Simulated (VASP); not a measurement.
**Lattice of MnCO3 (Rhodochrosite) across functionals and dispersion corrections**

Which functional gives the lattice of MnCO3 (Rhodochrosite) as experiment finds it, and is a dearer one worth its cost? The levels: LDA, PBEsol, r2SCAN, r2SCAN + rVV10, r2SCAN + D4, PBEsol + D3(BJ), optB86b-vdW and vdW-DF-cx. The start is a cell from a database of measured crystal structures.

Calculated with VASP 6.6.1; LDA, spin-polarised from a ferromagnetic start; plane waves and PAW (Mn_pv, C, O), in the first sound run; inputs show where later runs differ.

**1. The starting structure**

Before any relaxation, the start is as follows. Symmetry: R-3c, No. 167, trigonal system. Conventional cell: a = 4.773 Å, b = 4.773 Å, c = 15.642 Å, α = 90.00°, β = 90.00°, γ = 120.00°. Nearest to Mn lie 6 O at 2.19 Å. C has 3 O at 1.29 Å nearest. Nearest to O lie 1 C at 1.29 Å and 2 Mn at 2.19 Å. Farther neighbours and most contacts between anions are not listed.

**2. Relaxation with LDA**

Properties are meant for the cell that this level of theory prefers, so cell and atoms are relaxed first (ISIF = 3) until forces and stress are small; EDIFFG sets the threshold. LDA, the lowest rung, knows the local density alone.

INCAR reads:

```
SYSTEM = MnCO3
PREC = Accurate
ENCUT = 560
EDIFF = 1E-06
NELM = 100
ISMEAR = -1
SIGMA = 0.05
LREAL = .FALSE.
ALGO = Normal
GGA = CA
NBANDS = 55
ISPIN = 2
MAGMOM = 4 4 0 0 0 0 0 0 0 0
LASPH = .TRUE.
LMAXMIX = 4
LORBIT = 11
LWAVE = .FALSE.
LCHARG = .FALSE.
KPAR = 8
IBRION = 2
NSW = 60
ISIF = 3
EDIFFG = -0.01
```

POSCAR reads:

```
MnCO3
1.0
    2.3865000000      4.1335392522      0.0000000000
   -2.3865000000      4.1335392522      0.0000000000
    0.0000000000     -2.7556928348      5.2140000000
Mn C O
2 2 6
Direct
    0.0000000000      0.0000000000      0.0000000000
    0.5000000000      0.5000000000      0.5000000000
    0.2500000000      0.2500000000      0.7500000000
    0.7500000000      0.7500000000      0.2500000000
    0.5195000000      0.9805000000      0.7500000000
    0.2500000000      0.5195000000      0.7500000000
    0.9805000000      0.2500000000      0.7500000000
    0.4805000000      0.0195000000      0.2500000000
    0.7500000000      0.4805000000      0.2500000000
    0.0195000000      0.7500000000      0.2500000000
```

KPOINTS reads:

```
Automatic mesh
0
Gamma
6 6 6
0 0 0
```

Potentials, in the order of the species: Mn_pv, C and O (PBE family, release 64).

Started as:

```console
$ mpirun -np 8 vasp_std
```

Log:

```text
[banner, memory and clock lines left out]
running    8 mpi-ranks, on    1 nodes
 distrk:  each k-point on    1 cores,    8 groups
 distr:  one band on    1 cores,    1 groups

 POSCAR found type information on POSCAR MnC O
 POSCAR found :  3 types and      10 ions
|                                                                             |
|           W    W    AA    RRRRR   N    N  II  N    N   GGGG   !!!           |
|           W    W   A  A   R    R  NN   N  II  NN   N  G    G  !!!           |
|           W    W  A    A  R    R  N N  N  II  N N  N  G       !!!           |
|           W WW W  AAAAAA  RRRRR   N  N N  II  N  N N  G  GGG   !            |
|           WW  WW  A    A  R   R   N   NN  II  N   NN  G    G                |
|           W    W  A    A  R    R  N    N  II  N    N   GGGG   !!!           |
|                                                                             |
|     For optimal performance we recommend to set                             |
|       NCORE = 2 up to number-of-cores-per-socket                            |
|     NCORE specifies how many cores store one orbital (NPAR=cpu/NCORE).      |
|     This setting can greatly improve the performance of VASP for DFT.       |
|     The default, NCORE=1 might be grossly inefficient on modern             |
|     multi-core architectures or massively parallel machines. Do your        |
|     Unfortunately you need to use the default for GW and RPA                |
|     calculations (for HF NCORE is supported but not extensively tested      |
|     yet).                                                                   |
|                                                                             |

|                                                                             |
|               ----> ADVICE to this user running VASP <----                  |
|                                                                             |
|     You enforced a specific xc type in the INCAR file but a different       |
|     [... a line on the potential file left out ...]
|     I HOPE YOU KNOW WHAT YOU ARE DOING!                                     |
|                                                                             |

 LDA part: xc-table for (Slater(with rela. corr.)+CA(PZ))
 , standard interpolation
 POSCAR, INCAR and KPOINTS ok, starting setup
 FFT: planning ... GRIDC
 FFT: planning ... GRID_SOFT
 FFT: planning ... GRID
 WAVECAR not read
 entering main loop
       N       E                     dE             d eps       ncg     rms          rms(c)
DAV:   1     0.801332830191E+03    0.80133E+03   -0.37891E+04  7192   0.147E+03
DAV:   2    -0.120625948566E+02   -0.81340E+03   -0.75253E+03  7131   0.426E+02
DAV:   3    -0.935500269080E+02   -0.81487E+02   -0.79060E+02  8146   0.147E+02
DAV:   4    -0.954811882992E+02   -0.19312E+01   -0.19018E+01  8312   0.231E+01
DAV:   5    -0.955138046360E+02   -0.32616E-01   -0.32560E-01  9071   0.291E+00    0.230E+01
DAV:   6    -0.885076720250E+02    0.70061E+01   -0.32192E+01  9545   0.395E+01    0.254E+01
DAV:   7    -0.878151893349E+02    0.69248E+00   -0.51909E+00  8026   0.211E+01    0.140E+01
DAV:   8    -0.877261306457E+02    0.89059E-01   -0.53856E-01  8824   0.429E+00    0.757E+00
DAV:   9    -0.876472090777E+02    0.78922E-01   -0.12196E-01  8511   0.211E+00    0.976E-01
DAV:  10    -0.876518856760E+02   -0.46766E-02   -0.23049E-02  8641   0.107E+00    0.391E-01
DAV:  11    -0.876521724373E+02   -0.28676E-03   -0.14148E-03  8276   0.230E-01    0.112E-01
DAV:  12    -0.876521999513E+02   -0.27514E-04   -0.97181E-05  9050   0.627E-02    0.455E-02
DAV:  13    -0.876522088717E+02   -0.89204E-05   -0.22592E-05  8132   0.236E-02    0.225E-02
DAV:  14    -0.876522100143E+02   -0.11426E-05   -0.24170E-06  6898   0.101E-02    0.697E-03
DAV:  15    -0.876522103454E+02   -0.33116E-06   -0.82124E-07  5101   0.431E-03
   1 F= -.87652210E+02 E0= -.87652210E+02  d E =-.876522E+02  mag=    10.0000
 curvature:   0.00 expect dE= 0.000E+00 dE for cont linesearch  0.000E+00
 trial: gam= 0.00000 g(F)=  0.685E-01 g(S)=  0.176E+00 ort = 0.000E+00 (trialstep = 0.100E+01)
 search vector abs. value=  0.244E+00
 bond charge predicted
       N       E                     dE             d eps       ncg     rms          rms(c)
DAV:   1    -0.895928182527E+02   -0.19406E+01   -0.49318E+01  7670   0.434E+01    0.114E+01
DAV:   2    -0.878751180135E+02    0.17177E+01   -0.48411E+00  8255   0.141E+01    0.822E+00
DAV:   3    -0.878472972519E+02    0.27821E-01   -0.28501E-01  8440   0.302E+00    0.280E+00
DAV:   4    -0.878087481247E+02    0.38549E-01   -0.56596E-02  8673   0.111E+00    0.140E+00
DAV:   5    -0.878004292416E+02    0.83189E-02   -0.89206E-03  8506   0.611E-01    0.495E-01
DAV:   6    -0.877993919594E+02    0.10373E-02   -0.11754E-03  8038   0.213E-01    0.179E-01
DAV:   7    -0.877994400210E+02   -0.48062E-04   -0.45013E-04  8151   0.127E-01    0.621E-02
DAV:   8    -0.877994412815E+02   -0.12605E-05   -0.16788E-05  8519   0.312E-02    0.224E-02
DAV:   9    -0.877994426457E+02   -0.13642E-05   -0.38760E-06  8276   0.964E-03    0.867E-03
DAV:  10    -0.877994428231E+02   -0.17740E-06   -0.43380E-07  4798   0.470E-03
   2 F= -.87799443E+02 E0= -.87799441E+02  d E =-.147232E+00  mag=    10.0000
[... from here on, the cycles between the ionic steps are left out ...]
   3 F= -.87804048E+02 E0= -.87804045E+02  d E =-.151838E+00  mag=    10.0000
   4 F= -.87760253E+02 E0= -.87760249E+02  d E =0.437952E-01  mag=    10.0000
   5 F= -.87808047E+02 E0= -.87808044E+02  d E =-.399907E-02  mag=    10.0000
   6 F= -.87809879E+02 E0= -.87809876E+02  d E =-.183202E-02  mag=    10.0000
   7 F= -.87812914E+02 E0= -.87812911E+02  d E =-.486650E-02  mag=    10.0000
   8 F= -.87813122E+02 E0= -.87813119E+02  d E =-.507479E-02  mag=    10.0000
   9 F= -.87813132E+02 E0= -.87813129E+02  d E =-.103536E-04  mag=    10.0000
  10 F= -.87813197E+02 E0= -.87813194E+02  d E =-.755160E-04  mag=    10.0000
  11 F= -.87813198E+02 E0= -.87813194E+02  d E =-.756057E-04  mag=    10.0000
  12 F= -.87812911E+02 E0= -.87812907E+02  d E =0.286518E-03  mag=    10.0000
 trial-energy change:    0.000287  1 .order    0.000268   -0.000175    0.000711
 step:   0.2596(harm=  0.2866)  dis= 0.00007  next Energy=   -87.813213 (dE=-0.155E-04)
 bond charge predicted
       N       E                     dE             d eps       ncg     rms          rms(c)
DAV:   1    -0.878154563129E+02   -0.25453E-02   -0.44957E-02  8355   0.148E+00    0.426E-01
DAV:   2    -0.878132804508E+02    0.21759E-02   -0.50717E-03  8371   0.545E-01    0.356E-01
DAV:   3    -0.878132773000E+02    0.31508E-05   -0.37663E-04  8210   0.100E-01    0.100E-01
DAV:   4    -0.878132261062E+02    0.51194E-04   -0.39173E-05  8868   0.316E-02    0.559E-02
DAV:   5    -0.878132111486E+02    0.14958E-04   -0.11757E-05  8802   0.202E-02    0.156E-02
DAV:   6    -0.878132104951E+02    0.65350E-06   -0.14799E-06  6406   0.809E-03
  13 F= -.87813210E+02 E0= -.87813207E+02  d E =-.129828E-04  mag=    10.0000
 curvature:  -0.23 expect dE=-0.120E-05 dE for cont linesearch -0.110E-05
 trial: gam=-0.14281 g(F)=  0.322E-06 g(S)=  0.493E-05 ort = 0.305E-04 (trialstep = 0.121E+01)
 search vector abs. value=  0.461E-06
 reached required accuracy - stopping structural energy minimisation
```

Run time: 4.2 min. Hardware: 8 MPI ranks of Intel Xeon 6975P-C (Granite Rapids), shared host; peak memory 3.6 GiB.

Lines that name or quote the potential files are left out of all logs, and their timing lines are given in words.

From OUTCAR (step 2):

```text
ion  position               nearest neighbor table
   1  0.000  0.000  0.000-   7 2.19  10 2.19   8 2.19   5 2.19   9 2.19   6 2.19
   2  0.500  0.500  0.500-   6 2.19   9 2.19   8 2.19   5 2.19   7 2.19  10 2.19
   3  0.250  0.250  0.750-   6 1.29   7 1.29   5 1.29
   4  0.750  0.750  0.250-   9 1.29  10 1.29   8 1.29
   5  0.520  0.980  0.750-   3 1.29   2 2.19   1 2.19
   6  0.250  0.520  0.750-   3 1.29   2 2.19   1 2.19
   7  0.980  0.250  0.750-   3 1.29   1 2.19   2 2.19
   8  0.480  0.020  0.250-   4 1.29   2 2.19   1 2.19
   9  0.750  0.480  0.250-   4 1.29   2 2.19   1 2.19
  10  0.020  0.750  0.250-   4 1.29   1 2.19   2 2.19

  LATTYP: Found a trigonal (rhomboedric) cell.
 ALAT       =     5.8974264726
 COS(alpha) =     0.6724875580

 Subroutine GETGRP returns: Found 12 space group operations
 (whereof  6 operations were pure point group operations)

The static configuration has the point symmetry S_6 .
 The point group associated with its full space group is D_3d.

 Found     32 irreducible k-points:

   k-points           NKPTS =     32   k-points in BZ     NKDIM =     32   number of bands    NBANDS=     55

   dimension x,y,z NGX =    40 NGY =   40 NGZ =   48
   dimension x,y,z NGXF=    80 NGYF=   80 NGZF=   96

   ENCUT  =  560.0 eV  41.16 Ry    6.42 a.u.   9.21  9.21 11.38*2*pi/ulx,y,z

   NELECT =      70.0000    total number of electrons

 k-points in reciprocal lattice and weights: Automatic mesh
   0.00000000  0.00000000  0.00000000       0.005
   0.16666667  0.00000000  0.00000000       0.028
   0.33333333 -0.00000000  0.00000000       0.028
   0.50000000 -0.00000000  0.00000000       0.014
   0.16666667  0.16666667  0.00000000       0.028
   0.33333333  0.16666667  0.00000000       0.056
   0.50000000  0.16666667  0.00000000       0.056
  -0.33333333  0.16666667 -0.00000000       0.056
  -0.16666667  0.16666667  0.00000000       0.028
[...]
0.33333333  0.16666667  0.33333333       0.028
   0.00000000  0.00000000  0.50000000       0.005

 average (electrostatic) potential at core
       1 -68.4930       2 -68.4930       3 -53.5977       4 -53.5977       5 -71.3991
       6 -71.3991       7 -71.3991       8 -71.3991       9 -71.3991      10 -71.3991

 E-fermi :   5.8775

 spin component 1
 k-point     1 :       0.0000    0.0000    0.0000
  band No.  band energies     occupation
    ...
     36       3.5384      1.00000
     37       4.4515      1.00000
     38       4.4515      1.00000
     39       5.4381      0.99985
     40       5.4381      0.99985
     41       7.7484      0.00000
     42       8.1237      0.00000
     43       8.3153      0.00000
     44      12.4449      0.00000
     45      14.5781      0.00000
    ...

 k-point     2 :       0.1667    0.0000    0.0000
  band No.  band energies     occupation
    ...
     36       3.5760      1.00000
     37       4.4483      1.00000
     38       4.4874      1.00000
     39       5.3272      0.99998
     40       5.3338      0.99998
     41       7.9744      0.00000
     42       8.2764      0.00000
     43       8.6572      0.00000
     44      12.8143      0.00000
     45      13.7014      0.00000
    ...

 k-point     3 :       0.3333   -0.0000    0.0000
  band No.  band energies     occupation
    ...
     36       3.5488      1.00000
     37       4.5800      1.00000
     38       4.6539      1.00000
     39       5.1097      1.00000
     40       5.1529      1.00000
     41       8.2709      0.00000
     42       8.3155      0.00000
     43       9.7777      0.00000
     44      12.3615      0.00000
     45      13.0841      0.00000
    ...

 k-point     4 :       0.5000   -0.0000    0.0000
  band No.  band energies     occupation
    ...
     36       3.5397      1.00000
     37       4.8224      1.00000
     38       4.8224      1.00000
     39       4.9275      1.00000
     40       4.9275      1.00000
     41       8.3674      0.00000
     42       8.3674      0.00000
     43      11.0224      0.00000
     44      11.0224      0.00000
     45      12.9714      0.00000
    ...

 k-point     5 :       0.1667    0.1667    0.0000
  band No.  band energies     occupation
    ...
     36       3.6071      1.00000
     37       4.4539      1.00000
     38       4.4920      1.00000
     39       5.2529      1.00000
     40       5.3472      0.99998
     41       7.9517      0.00000
     42       8.2652      0.00000
     43       8.7964      0.00000
     44      12.7213      0.00000
     45      13.6561      0.00000
    ...

 k-point     6 :       0.3333    0.1667    0.0000
  band No.  band energies     occupation
    ...
     36       3.5985      1.00000
     37       4.4636      1.00000
     38       4.6657      1.00000
     39       5.0301      1.00000
     40       5.2653      1.00000
     41       8.2274      0.00000
     42       8.3273      0.00000
     43       9.6304      0.00000
     44      12.7321      0.00000
     45      12.9801      0.00000
    ...

  Total       -0.0198942     -0.0198942     -0.0151738      0.0000000      0.0000000      0.0000000
  in kB       -0.3311459     -0.3311459     -0.2525735      0.0000000      0.0000000      0.0000000
  external PRESSURE =      -0.3049551 kB  Pullay stress =       0.0000000 kB

  energy-cutoff  :      560.00
  volume of cell :       96.25
      direct lattice vectors                 reciprocal lattice vectors
     2.356281933  4.081200026  0.000000000     0.212198716  0.122512986  0.066605025
    -2.356281933  4.081200026  0.000000000    -0.212198716  0.122512986  0.066605025
     0.000000000 -2.720800017  5.004627383     0.000000000 -0.000000000  0.199815076

 POSITION                                       TOTAL-FORCE (eV/Angst)
 -----------------------------------------------------------------------------------
      0.00000      0.00000      0.00000        -0.000000     -0.000000     -0.000000
      0.00000      2.72080      2.50231        -0.000000     -0.000000     -0.000000
      0.00000      0.00000      3.75347        -0.000000     -0.000000     -0.000000
      0.00000      5.44160      1.25116        -0.000000     -0.000000      0.000000
     -1.06757      4.08120      3.75347        -0.001055     -0.000000     -0.000000
     -0.64436      1.11606      3.75347         0.000527     -0.000913     -0.000000
      1.71192      2.96514      3.75347         0.000527      0.000913      0.000000
      1.06757      1.36040      1.25116         0.001055     -0.000000      0.000000
      0.64436      4.32554      1.25116        -0.000527      0.000913      0.000000
     -1.71192      2.47646      1.25116        -0.000527     -0.000913     -0.000000
 -----------------------------------------------------------------------------------
    total drift:                                0.000000      0.000000     -0.000000

  FREE ENERGIE OF THE ION-ELECTRON SYSTEM (eV)
  ---------------------------------------------------
  free  energy   TOTEN  =       -87.8132104951 eV

  energy  without entropy=      -87.8132038447  energy(sigma->0) =      -87.81320717

 reached required accuracy - stopping structural energy minimisation

 total charge
# of ion       s       p       d       tot
------------------------------------------
    1        0.204   6.197   4.974  11.374
    2        0.204   6.197   4.974  11.374
    3        0.834   1.723   0.000   2.557
    4        0.834   1.723   0.000   2.557
    5        1.548   3.592   0.000   5.140
    6        1.548   3.592   0.000   5.140
    7        1.548   3.592   0.000   5.140
    8        1.548   3.592   0.000   5.140
    9        1.548   3.592   0.000   5.140
   10        1.548   3.592   0.000   5.140
--------------------------------------------------
tot         11.363  37.393   9.948  58.703

 magnetization (x)
# of ion       s       p       d       tot
------------------------------------------
    1        0.018   0.019   4.407   4.444
    2        0.018   0.019   4.407   4.444
    3        0.005   0.041   0.000   0.046
    4        0.005   0.041   0.000   0.046
    5        0.010   0.062   0.000   0.073
    6        0.010   0.062   0.000   0.073
    7        0.010   0.062   0.000   0.073
    8        0.010   0.062   0.000   0.073
    9        0.010   0.062   0.000   0.073
   10        0.010   0.062   0.000   0.073
--------------------------------------------------
tot          0.110   0.492   8.815   9.417

[... 6 further parts left out ...]
```

CONTCAR:

```
MnCO3
   1.00000000000000
     2.3562819334001448    4.0812000255449794    0.0000000000000000
    -2.3562819334001448    4.0812000255449794    0.0000000000000000
     0.0000000000000000   -2.7208000170299860    5.0046273831172678
  Mn              C               O
     2     2     6
Direct
     0.0000000000000000    0.0000000000000000    0.0000000000000000
     0.5000000000000000    0.5000000000000000    0.5000000000000000
     0.2500000000000000    0.2500000000000000    0.7500000000000000
     0.7500000000000000    0.7500000000000000    0.2500000000000000
     0.5234638801909116    0.9765361198090884    0.7500000000000000
     0.2499999999999995    0.5234638801909112    0.7500000000000000
     0.9765361198090888    0.2500000000000005    0.7500000000000000
     0.4765361198090883    0.0234638801909117    0.2500000000000000
     0.7500000000000004    0.4765361198090888    0.2500000000000000
     0.0234638801909112    0.7499999999999996    0.2500000000000000
```

The magnetic state follows from one typed start and may not be the lowest. The gap is read on the k-mesh alone, so it is an upper bound where the band edges lie off the mesh. Direct gaps are counted within one spin. The valence top and the conduction bottom belong to opposite spins. The PAW data sets were made with PBE, though LDA sets exist; this is a small mismatch. The run keeps the 12 symmetry operations of its start, so it cannot find a distortion of lower symmetry.

Relaxation path:

```csv
step,energy less that of the first step (eV),largest force (eV/Å),pressure (GPa),volume (Å³)
1,0.0000,0.4863,-5.28,102.87
2,-0.1472,0.1540,-2.19,97.91
3,-0.1518,0.2836,-1.39,96.93
4,-0.1080,0.9383,5.46,95.03
5,-0.1558,0.0234,0.09,96.49
6,-0.1577,0.0155,0.02,96.48
7,-0.1607,0.0091,-0.10,96.42
8,-0.1609,0.0171,-0.14,96.40
9,-0.1609,0.0388,-0.09,96.21
10,-0.1610,0.0105,-0.12,96.31
11,-0.1610,0.0133,-0.11,96.29
12,-0.1607,0.0578,0.44,96.07
13,-0.1610,0.0011,-0.03,96.25
```

```csv
"conventional cell, symmetrised",before,after,change
a (Å),4.773,4.713,-1.3 %
b (Å),4.773,4.713,-1.3 %
c (Å),15.642,15.014,-4.0 %
volume (Å³/atom),10.29,9.63,-6.4 %
```

The atoms that moved most (Å, as changes of fractional coordinates times the final cell):

```csv
atom,dx,dy,dz,length
O7,-0.009,-0.016,0.000,0.019
O6,-0.009,0.016,0.000,0.019
O10,0.009,0.016,0.000,0.019
O9,0.009,-0.016,0.000,0.019
O5,0.019,0.000,0.000,0.019
O8,-0.019,0.000,0.000,0.019
```

Final coordinates:

```xyz
10
Lattice="2.3563 4.0812 0.0000 -2.3563 4.0812 0.0000 0.0000 -2.7208 5.0046" Properties=species:S:1:pos:R:3 pbc="T T T"
Mn    0.0000    0.0000    0.0000
Mn    0.0000    2.7208    2.5023
C     0.0000    0.0000    3.7535
C     0.0000    5.4416    1.2512
O    -1.0676    4.0812    3.7535
O    -0.6444    1.1161    3.7535
O     1.7119    2.9651    3.7535
O     1.0676    1.3604    1.2512
O     0.6444    4.3255    1.2512
O    -1.7119    2.4765    1.2512
```

This step gave:

```yaml
electrons: 70
bands: 55
irreducible_k_points: 32
symmetry_operations: 12
free_energy_toten: -87.8132 eV
fermi_energy: 5.878 eV
pressure: -0.03050 GPa
moment_of_the_cell_from_the_last_line_of_the_log: 10 μB
metallic: no
valence_top_at_k: 0, 0, 0
conduction_bottom_at_k: 0.5, 0.5, 0
least_direct_gap_on_the_k_mesh_within_one_spin: 2.151 eV
scf_cycles_over_all_ionic_steps: 97
gap_on_the_k_mesh: 0.9012 eV
```

Spin moment in the PAW sphere by atom:

```csv
atom,spin moment in the PAW sphere (μB)
Mn1,4.44
Mn2,4.44
C3,0.05
C4,0.05
O5,0.07
O6,0.07
O7,0.07
O8,0.07
O9,0.07
O10,0.07
```

It ends with a largest force of 0.001 eV/Å and a pressure of -0.03 GPa. The volume lies -6.4 % from that of the database's start, which holds the thermal and zero-point expansion of its experiment. LDA is known to overbind. The conventional cell has a = 4.713 and c = 15.014 Å.

(Continued in part 2 of 4.)

[Lines on the potential files, build, host, timing and source positions are cut from VASP's logs without a mark.]

[Logs are printed without paths, hosts, clocks, repeated set-up lines and the standing remarks that a program may print on its own settings, such as how far it seeks lower states.]

[Hosts, paths, dates, database ids (printed as entryN), source tags and the programs' standing remarks are cut or masked in the printed files.]

[A measured line is paired with the nearest computed mode of its activity, which favours agreement.]

[In band tables of VASP the shares of atoms and orbitals are scaled to a sum of 1 inside the atoms' spheres.]
